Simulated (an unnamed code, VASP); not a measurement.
## HfO2: VASP beside the unnamed code

Wanted: the spread between two codes on one cell, functional and k mesh. The cell is taken from a series of runs on this material, whose earlier steps may have relaxed, scaled, displaced or heated it; both programs get it as it stands.

Method: plane waves, with VASP 6.6.1 beside it; LDA, in the unnamed code.

## 1. Starting point

It takes space group R-3m (No. 166, trigonal). The conventional cell has a = 3.678 Å, b = 3.678 Å, c = 8.269 Å, α = 90.00°, β = 90.00°, γ = 120.00°. Nearest to O lie 4 Hf at 2.11 to 2.22 Å. Nearest to Hf lie 8 O at 2.11 to 2.22 Å. Farther neighbours and most contacts between anions are not listed.

As a file:

```xyz
3
Lattice="-0.1425 2.4584 2.4584 2.4584 -0.1425 2.4584 2.4584 2.4584 -0.1425" Properties=species:S:1:pos:R:3 pbc="T T T"
O     1.2195    1.2195    1.2195
O     3.5547    3.5547    3.5547
Hf    0.0000    0.0000    0.0000
```

## 2. VASP: zone-centre phonons, LDA, pair 1

Second derivatives magnify differences that forces hide, and they need a tight electronic threshold.

Lines of VASP's logs that name or quote its potential files are left out.

The input, INCAR:

```
SYSTEM = HfO2
PREC = Accurate
ENCUT = 600
EDIFF = 1E-08
NELM = 120
ISMEAR = 0
SIGMA = 0.01
LREAL = .FALSE.
ALGO = Normal
GGA = PW92
NBANDS = 17
LASPH = .TRUE.
LORBIT = 11
LWAVE = .FALSE.
LCHARG = .FALSE.
ISIF = 2
IBRION = 8
LEPSILON = .TRUE.
GGA_COMPAT = .FALSE.
EFERMI = MIDGAP
KPAR = 2
```

The input, POSCAR:

```
HfO2
1.0
   -0.1425165746      2.4583843252      2.4583843252
    2.4583843252     -0.1425165746      2.4583843252
    2.4583843252      2.4583843252     -0.1425165746
O Hf
2 1
Direct
    0.2554399939      0.2554399939      0.2554399939
    0.7445600061      0.7445600061      0.7445600061
    0.0000000000      0.0000000000      0.0000000000
```

The input, KPOINTS:

```
Automatic mesh
0
Gamma
8 8 8
0 0 0
```

The projector-augmented-wave data sets are O and Hf_pv (LDA family, release 64).

On the command line:

```
mpirun -np 2 vasp_std
```

Numbers of over 12 decimals in the logs are rounded to 6 here.

The log of the run:

```text
[banner, memory and clock lines left out]
running    2 mpi-ranks, on    1 nodes
 distrk:  each k-point on    1 cores,    2 groups
 distr:  one band on    1 cores,    1 groups

 POSCAR found type information on POSCAR O Hf
 POSCAR found :  2 types and       3 ions
|                                                                             |
|               ----> ADVICE to this user running VASP <----                  |
|                                                                             |
|     You enforced a specific xc type in the INCAR file but a different       |
|     [... a line on the potential file left out ...]
|     I HOPE YOU KNOW WHAT YOU ARE DOING!                                     |
|                                                                             |

 LDA part: xc-table for (Slater(with rela. corr.)+PW92), standard interpolation
 POSCAR, INCAR and KPOINTS ok, starting setup
 FFT: planning ... GRIDC
 FFT: planning ... GRID_SOFT
 FFT: planning ... GRID
 WAVECAR not read
 entering main loop
       N       E                     dE             d eps       ncg     rms          rms(c)
DAV:   1     0.978964758644E+02    0.97896E+02   -0.13870E+04  2210   0.144E+03
DAV:   2    -0.345537830995E+02   -0.13245E+03   -0.12882E+03  2922   0.311E+02
DAV:   3    -0.385747641786E+02   -0.40210E+01   -0.40100E+01  2560   0.493E+01
DAV:   4    -0.385967123525E+02   -0.21948E-01   -0.21944E-01  2936   0.407E+00
DAV:   5    -0.385968504875E+02   -0.13813E-03   -0.13812E-03  2603   0.296E-01    0.509E+01
DAV:   6    -0.332033257984E+02    0.53935E+01   -0.22877E+01  2264   0.338E+01    0.440E+01
DAV:   7    -0.330411380720E+02    0.16219E+00   -0.82025E-01  2504   0.748E+00    0.299E+01
DAV:   8    -0.329899804264E+02    0.51158E-01   -0.28010E-01  2245   0.486E+00    0.872E+00
DAV:   9    -0.329701607910E+02    0.19820E-01   -0.54070E-02  2286   0.204E+00    0.252E+00
DAV:  10    -0.329698256707E+02    0.33512E-03   -0.24266E-03  2862   0.376E-01    0.105E-01
DAV:  11    -0.329698166269E+02    0.90438E-05   -0.12730E-04  2564   0.913E-02    0.539E-02
DAV:  12    -0.329698176292E+02   -0.10023E-05   -0.58759E-06  2971   0.191E-02    0.218E-02
DAV:  13    -0.329698176572E+02   -0.27954E-07   -0.12346E-07  2741   0.326E-03    0.249E-03
DAV:  14    -0.329698176623E+02   -0.50759E-08   -0.54291E-09  1947   0.711E-04
   1 F= -.32969818E+02 E0= -.32969818E+02  d E =0.000000E+00
 Linear response reoptimize wavefunctions to high precision
DAV:   1    -0.329698176627E+02   -0.40268E-09   -0.58581E-10  1916   0.196E-04
DAV:   2    -0.329698176627E+02   -0.26830E-10   -0.49043E-11  1263   0.591E-05
 Linear response G [H, r] |phi>, progress :
  Direction:   1
       N       E                     dE             d eps       ncg     rms
RMM:   1    -0.911660732643E+02   -0.91166E+02    0.74640E+02  3204   0.190E+02
RMM:   2    -0.904277771623E+02    0.73830E+00   -0.20868E+01  3539   0.305E+01
RMM:   3    -0.904723564271E+02   -0.44579E-01   -0.96868E-01  4421   0.412E+00
RMM:   4    -0.904782263103E+02   -0.58699E-02   -0.65123E-02  4592   0.907E-01
RMM:   5    -0.904790042621E+02   -0.77795E-03   -0.58848E-03  4627   0.217E-01
RMM:   6    -0.904790641433E+02   -0.59881E-04   -0.49805E-04  4627   0.545E-02
RMM:   7    -0.904790677359E+02   -0.35926E-05   -0.80731E-05  4589   0.169E-02
RMM:   8    -0.904790664681E+02    0.12678E-05    0.21201E-04  4279   0.706E-03
RMM:   9    -0.904790679998E+02   -0.15317E-05    0.45559E-04  4000   0.460E-03
RMM:  10    -0.904790677537E+02    0.24615E-06    0.22183E-04  3878   0.391E-03
RMM:  11    -0.904790678007E+02   -0.47070E-07    0.69248E-05  3436   0.370E-03
RMM:  12    -0.904790680722E+02   -0.27142E-06   -0.34798E-04  3131   0.363E-03
RMM:  13    -0.904790681049E+02   -0.32701E-07   -0.23439E-04  3017   0.360E-03
 Linear response G [H, r] |phi>, progress :
  Direction:   2
       N       E                     dE             d eps       ncg     rms
RMM:   1    -0.887159047684E+02   -0.88716E+02    0.75653E+02  3186   0.188E+02
RMM:   2    -0.863751155676E+02    0.23408E+01   -0.20256E+01  3603   0.305E+01
RMM:   3    -0.863944619763E+02   -0.19346E-01   -0.79995E-01  4493   0.399E+00
RMM:   4    -0.864012448737E+02   -0.67829E-02   -0.55617E-02  4684   0.889E-01
RMM:   5    -0.864017865822E+02   -0.54171E-03   -0.49520E-03  4659   0.210E-01
RMM:   6    -0.864018340559E+02   -0.47474E-04   -0.53664E-04  4698   0.575E-02
RMM:   7    -0.864018350473E+02   -0.99147E-06   -0.65834E-05  4644   0.164E-02
RMM:   8    -0.864018355951E+02   -0.54773E-06    0.31826E-04  4284   0.679E-03
RMM:   9    -0.864018353634E+02    0.23162E-06    0.27664E-04  4080   0.431E-03
RMM:  10    -0.864018341908E+02    0.11726E-05   -0.53269E-04  3945   0.362E-03
RMM:  11    -0.864018334445E+02    0.74635E-06   -0.49942E-04  3583   0.345E-03
[...]
RMM:   5    -0.372229952291E+00   -0.86029E-06   -0.21574E-06  3935   0.306E-03
RMM:   6    -0.372230060326E+00   -0.10804E-06   -0.18993E-07  3603   0.844E-04
RMM:   7    -0.372230067127E+00   -0.68004E-08   -0.70317E-08  2991   0.348E-04
 change of polarisation eV/A/(eV/A) component  2 :     0.027     0.744     0.010
 dielectric tensor                  component  2 :     0.151     5.171     0.058
 Linear response to external field (no local field effect), progress :
  Direction:   3
[...]
RMM:   5    -0.407029207447E+00   -0.30276E-02   -0.71360E-04  9110   0.174E-01    0.122E-01
RMM:   6    -0.408446932636E+00   -0.14177E-02   -0.74324E-05  8570   0.619E-02    0.378E-02
RMM:   7    -0.408767026960E+00   -0.32009E-03   -0.39834E-06  8914   0.140E-02    0.193E-02
RMM:   8    -0.408798961738E+00   -0.31935E-04   -0.78602E-07  9587   0.551E-03    0.329E-03
RMM:   9    -0.408803070800E+00   -0.41091E-05   -0.12156E-07  9544   0.117E-03    0.195E-03
RMM:  10    -0.408804762885E+00   -0.16921E-05   -0.10521E-07  9466   0.422E-04    0.852E-04
RMM:  11    -0.408805911226E+00   -0.11483E-05   -0.23269E-07  8220   0.228E-04    0.104E-04
RMM:  12    -0.408805641352E+00    0.26987E-06   -0.16969E-07  7068   0.196E-04    0.275E-05
RMM:  13    -0.408805569956E+00    0.71395E-07   -0.11276E-07  4878   0.167E-04    0.796E-06
 change of polarisation eV/A/(eV/A) component  2 :     0.008     0.782     0.012
 dielectric tensor                  component  2 :     0.045     5.383     0.066
 Linear response to external field, progress :
  Direction:   3
       N       E                     dE             d eps       ncg     rms          rms(c)
RMM:   1    -0.402180137951E+00   -0.40218E+00   -0.17075E+00 10822   0.390E+00
RMM:   2    -0.409837983341E+00   -0.76578E-02   -0.12272E-02  8290   0.676E-01    0.162E+00
RMM:   3    -0.399189612050E+00    0.10648E-01   -0.96584E-03  8039   0.698E-01    0.848E-01
RMM:   4    -0.404002004792E+00   -0.48124E-02   -0.72049E-03  8472   0.619E-01    0.210E-01
RMM:   5    -0.407029535610E+00   -0.30275E-02   -0.71335E-04  9108   0.174E-01    0.122E-01
RMM:   6    -0.408446884343E+00   -0.14173E-02   -0.74290E-05  8569   0.618E-02    0.378E-02
RMM:   7    -0.408766997314E+00   -0.32011E-03   -0.39758E-06  8905   0.140E-02    0.193E-02
RMM:   8    -0.408798977390E+00   -0.31980E-04   -0.78775E-07  9580   0.551E-03    0.328E-03
RMM:   9    -0.408803057034E+00   -0.40796E-05   -0.12523E-07  9566   0.117E-03    0.195E-03
RMM:  10    -0.408804755608E+00   -0.16986E-05   -0.13816E-07  9442   0.422E-04    0.854E-04
RMM:  11    -0.408805905237E+00   -0.11496E-05   -0.14420E-07  8227   0.228E-04    0.105E-04
RMM:  12    -0.408805627109E+00    0.27813E-06   -0.74459E-10  7123   0.198E-04    0.234E-05
RMM:  13    -0.408805559581E+00    0.67527E-07   -0.20519E-08  4787   0.165E-04    0.106E-05
RMM:  14    -0.408805560045E+00   -0.46389E-09   -0.25016E-08  4311   0.164E-04    0.325E-06
 change of polarisation eV/A/(eV/A) component  3 :     0.017     0.003     0.782
 dielectric tensor                  component  3 :     0.096     0.015     5.383
 Linear response DOF=           2
 Linear response progress:
  Degree of freedom:   1/  2
       N       E                     dE             d eps       ncg     rms          rms(c)
RMM:   1    -0.369160927274E+00   -0.36916E+00    0.22973E-01 11205   0.377E+00
RMM:   2    -0.358082576086E+00    0.11078E-01   -0.10197E-02  7886   0.674E-01    0.716E-01
RMM:   3    -0.359310014061E+00   -0.12274E-02   -0.87061E-04  7509   0.182E-01    0.430E-01
RMM:   4    -0.361377677610E+00   -0.20677E-02   -0.74849E-04  7613   0.177E-01    0.459E-02
RMM:   5    -0.361140482024E+00    0.23720E-03   -0.37234E-05  8831   0.358E-02    0.277E-02
RMM:   6    -0.361091374398E+00    0.49108E-04   -0.20475E-06  9230   0.720E-03    0.241E-02
RMM:   7    -0.361091661070E+00   -0.28667E-06   -0.17390E-07  9497   0.132E-03    0.272E-02
RMM:   8    -0.361094903343E+00   -0.32423E-05   -0.82228E-08  8675   0.178E-03    0.204E-02
RMM:   9    -0.361092103250E+00    0.28001E-05   -0.47976E-08  9665   0.702E-04    0.180E-02
RMM:  10    -0.361091300180E+00    0.80307E-06   -0.36060E-08  9572   0.271E-04    0.155E-02
RMM:  11    -0.361091530956E+00   -0.23078E-06   -0.19299E-08 10066   0.207E-04    0.135E-02
RMM:  12    -0.361091501105E+00    0.29850E-07   -0.13043E-08  9722   0.202E-04    0.112E-02
RMM:  13    -0.361090948878E+00    0.55223E-06   -0.42644E-08  9401   0.326E-04    0.543E-03
RMM:  14    -0.361090738859E+00    0.21002E-06   -0.24269E-08  9620   0.217E-04    0.280E-03
RMM:  15    -0.361090618882E+00    0.11998E-06   -0.39163E-08  9784   0.179E-04    0.101E-03
RMM:  16    -0.361090569000E+00    0.49882E-07   -0.52390E-08 10125   0.146E-04    0.239E-04
RMM:  17    -0.361090557214E+00    0.11786E-07   -0.51314E-08 10671   0.127E-04    0.399E-05
RMM:  18    -0.361090554320E+00    0.28941E-08   -0.56285E-08  9693   0.122E-04    0.313E-06
 first order change of Fermi-energy   0.77318E-01
 force on displaced ion       1 direction 1 : -10.577  -0.666  -0.666
 Born effective charge ion    1 direction 1 :  -2.765  -0.059  -0.059
 Linear response progress:
  Degree of freedom:   2/  2
       N       E                     dE             d eps       ncg     rms          rms(c)
RMM:   1    -0.230644655775E+00   -0.23064E+00    0.22061E+00  6065   0.963E+00
RMM:   2    -0.223812864763E+00    0.68318E-02   -0.27837E-02  7682   0.115E+00    0.816E-01
RMM:   3    -0.223015435404E+00    0.79743E-03   -0.99084E-04  9599   0.153E-01    0.425E-01
RMM:   4    -0.222407342448E+00    0.60809E-03   -0.11527E-04 10512   0.597E-02    0.199E-01
RMM:   5    -0.222062645148E+00    0.34470E-03   -0.24667E-05 10421   0.307E-02    0.207E-02
RMM:   6    -0.222070288063E+00   -0.76429E-05   -0.37370E-06 10137   0.108E-02    0.194E-02
RMM:   7    -0.222079683342E+00   -0.93953E-05   -0.49566E-07 10959   0.420E-03    0.147E-02
RMM:   8    -0.222081632806E+00   -0.19495E-05   -0.40329E-06 11170   0.114E-03    0.659E-03
RMM:   9    -0.222080347550E+00    0.12853E-05   -0.40011E-06 11231   0.607E-04    0.415E-04
RMM:  10    -0.222080271977E+00    0.75572E-07   -0.27814E-06 11866   0.296E-04    0.595E-05
RMM:  11    -0.222080410389E+00   -0.13841E-06   -0.14351E-06 11502   0.218E-04    0.271E-05
RMM:  12    -0.222080424357E+00   -0.13967E-07   -0.72491E-07 11661   0.183E-04    0.645E-05
RMM:  13    -0.222080427836E+00   -0.34787E-08   -0.42186E-07 11061   0.170E-04    0.394E-05
RMM:  14    -0.222080433426E+00   -0.55901E-08   -0.24522E-07 10359   0.162E-04    0.150E-05
RMM:  15    -0.222080435126E+00   -0.17003E-08   -0.15923E-07  9560   0.160E-04    0.185E-06
RMM:  16    -0.222080435899E+00   -0.77311E-09   -0.98169E-08  8938   0.157E-04    0.177E-06
 first order change of Fermi-energy  -0.13411E-03
 force on displaced ion       3 direction 1 :  -4.516  -1.701  -1.701
 Born effective charge ion    3 direction 1 :   5.530   0.117   0.117
 Born effective charges drift removed
 Linear response finished
```

(Part 1 of 3 ends here.)

[Lines on the potential files, build, host, timing and source positions are cut from VASP's logs without a mark.]

[Logs are printed without paths, hosts, clocks, repeated set-up lines and the standing remarks that a program may print on its own settings, such as how far it seeks lower states.]

[Hosts, paths, dates, database ids (printed as entryN), source tags and the programs' standing remarks are cut or masked in the printed files.]

[VASP runs that did not converge can be left out without a line of their own.]
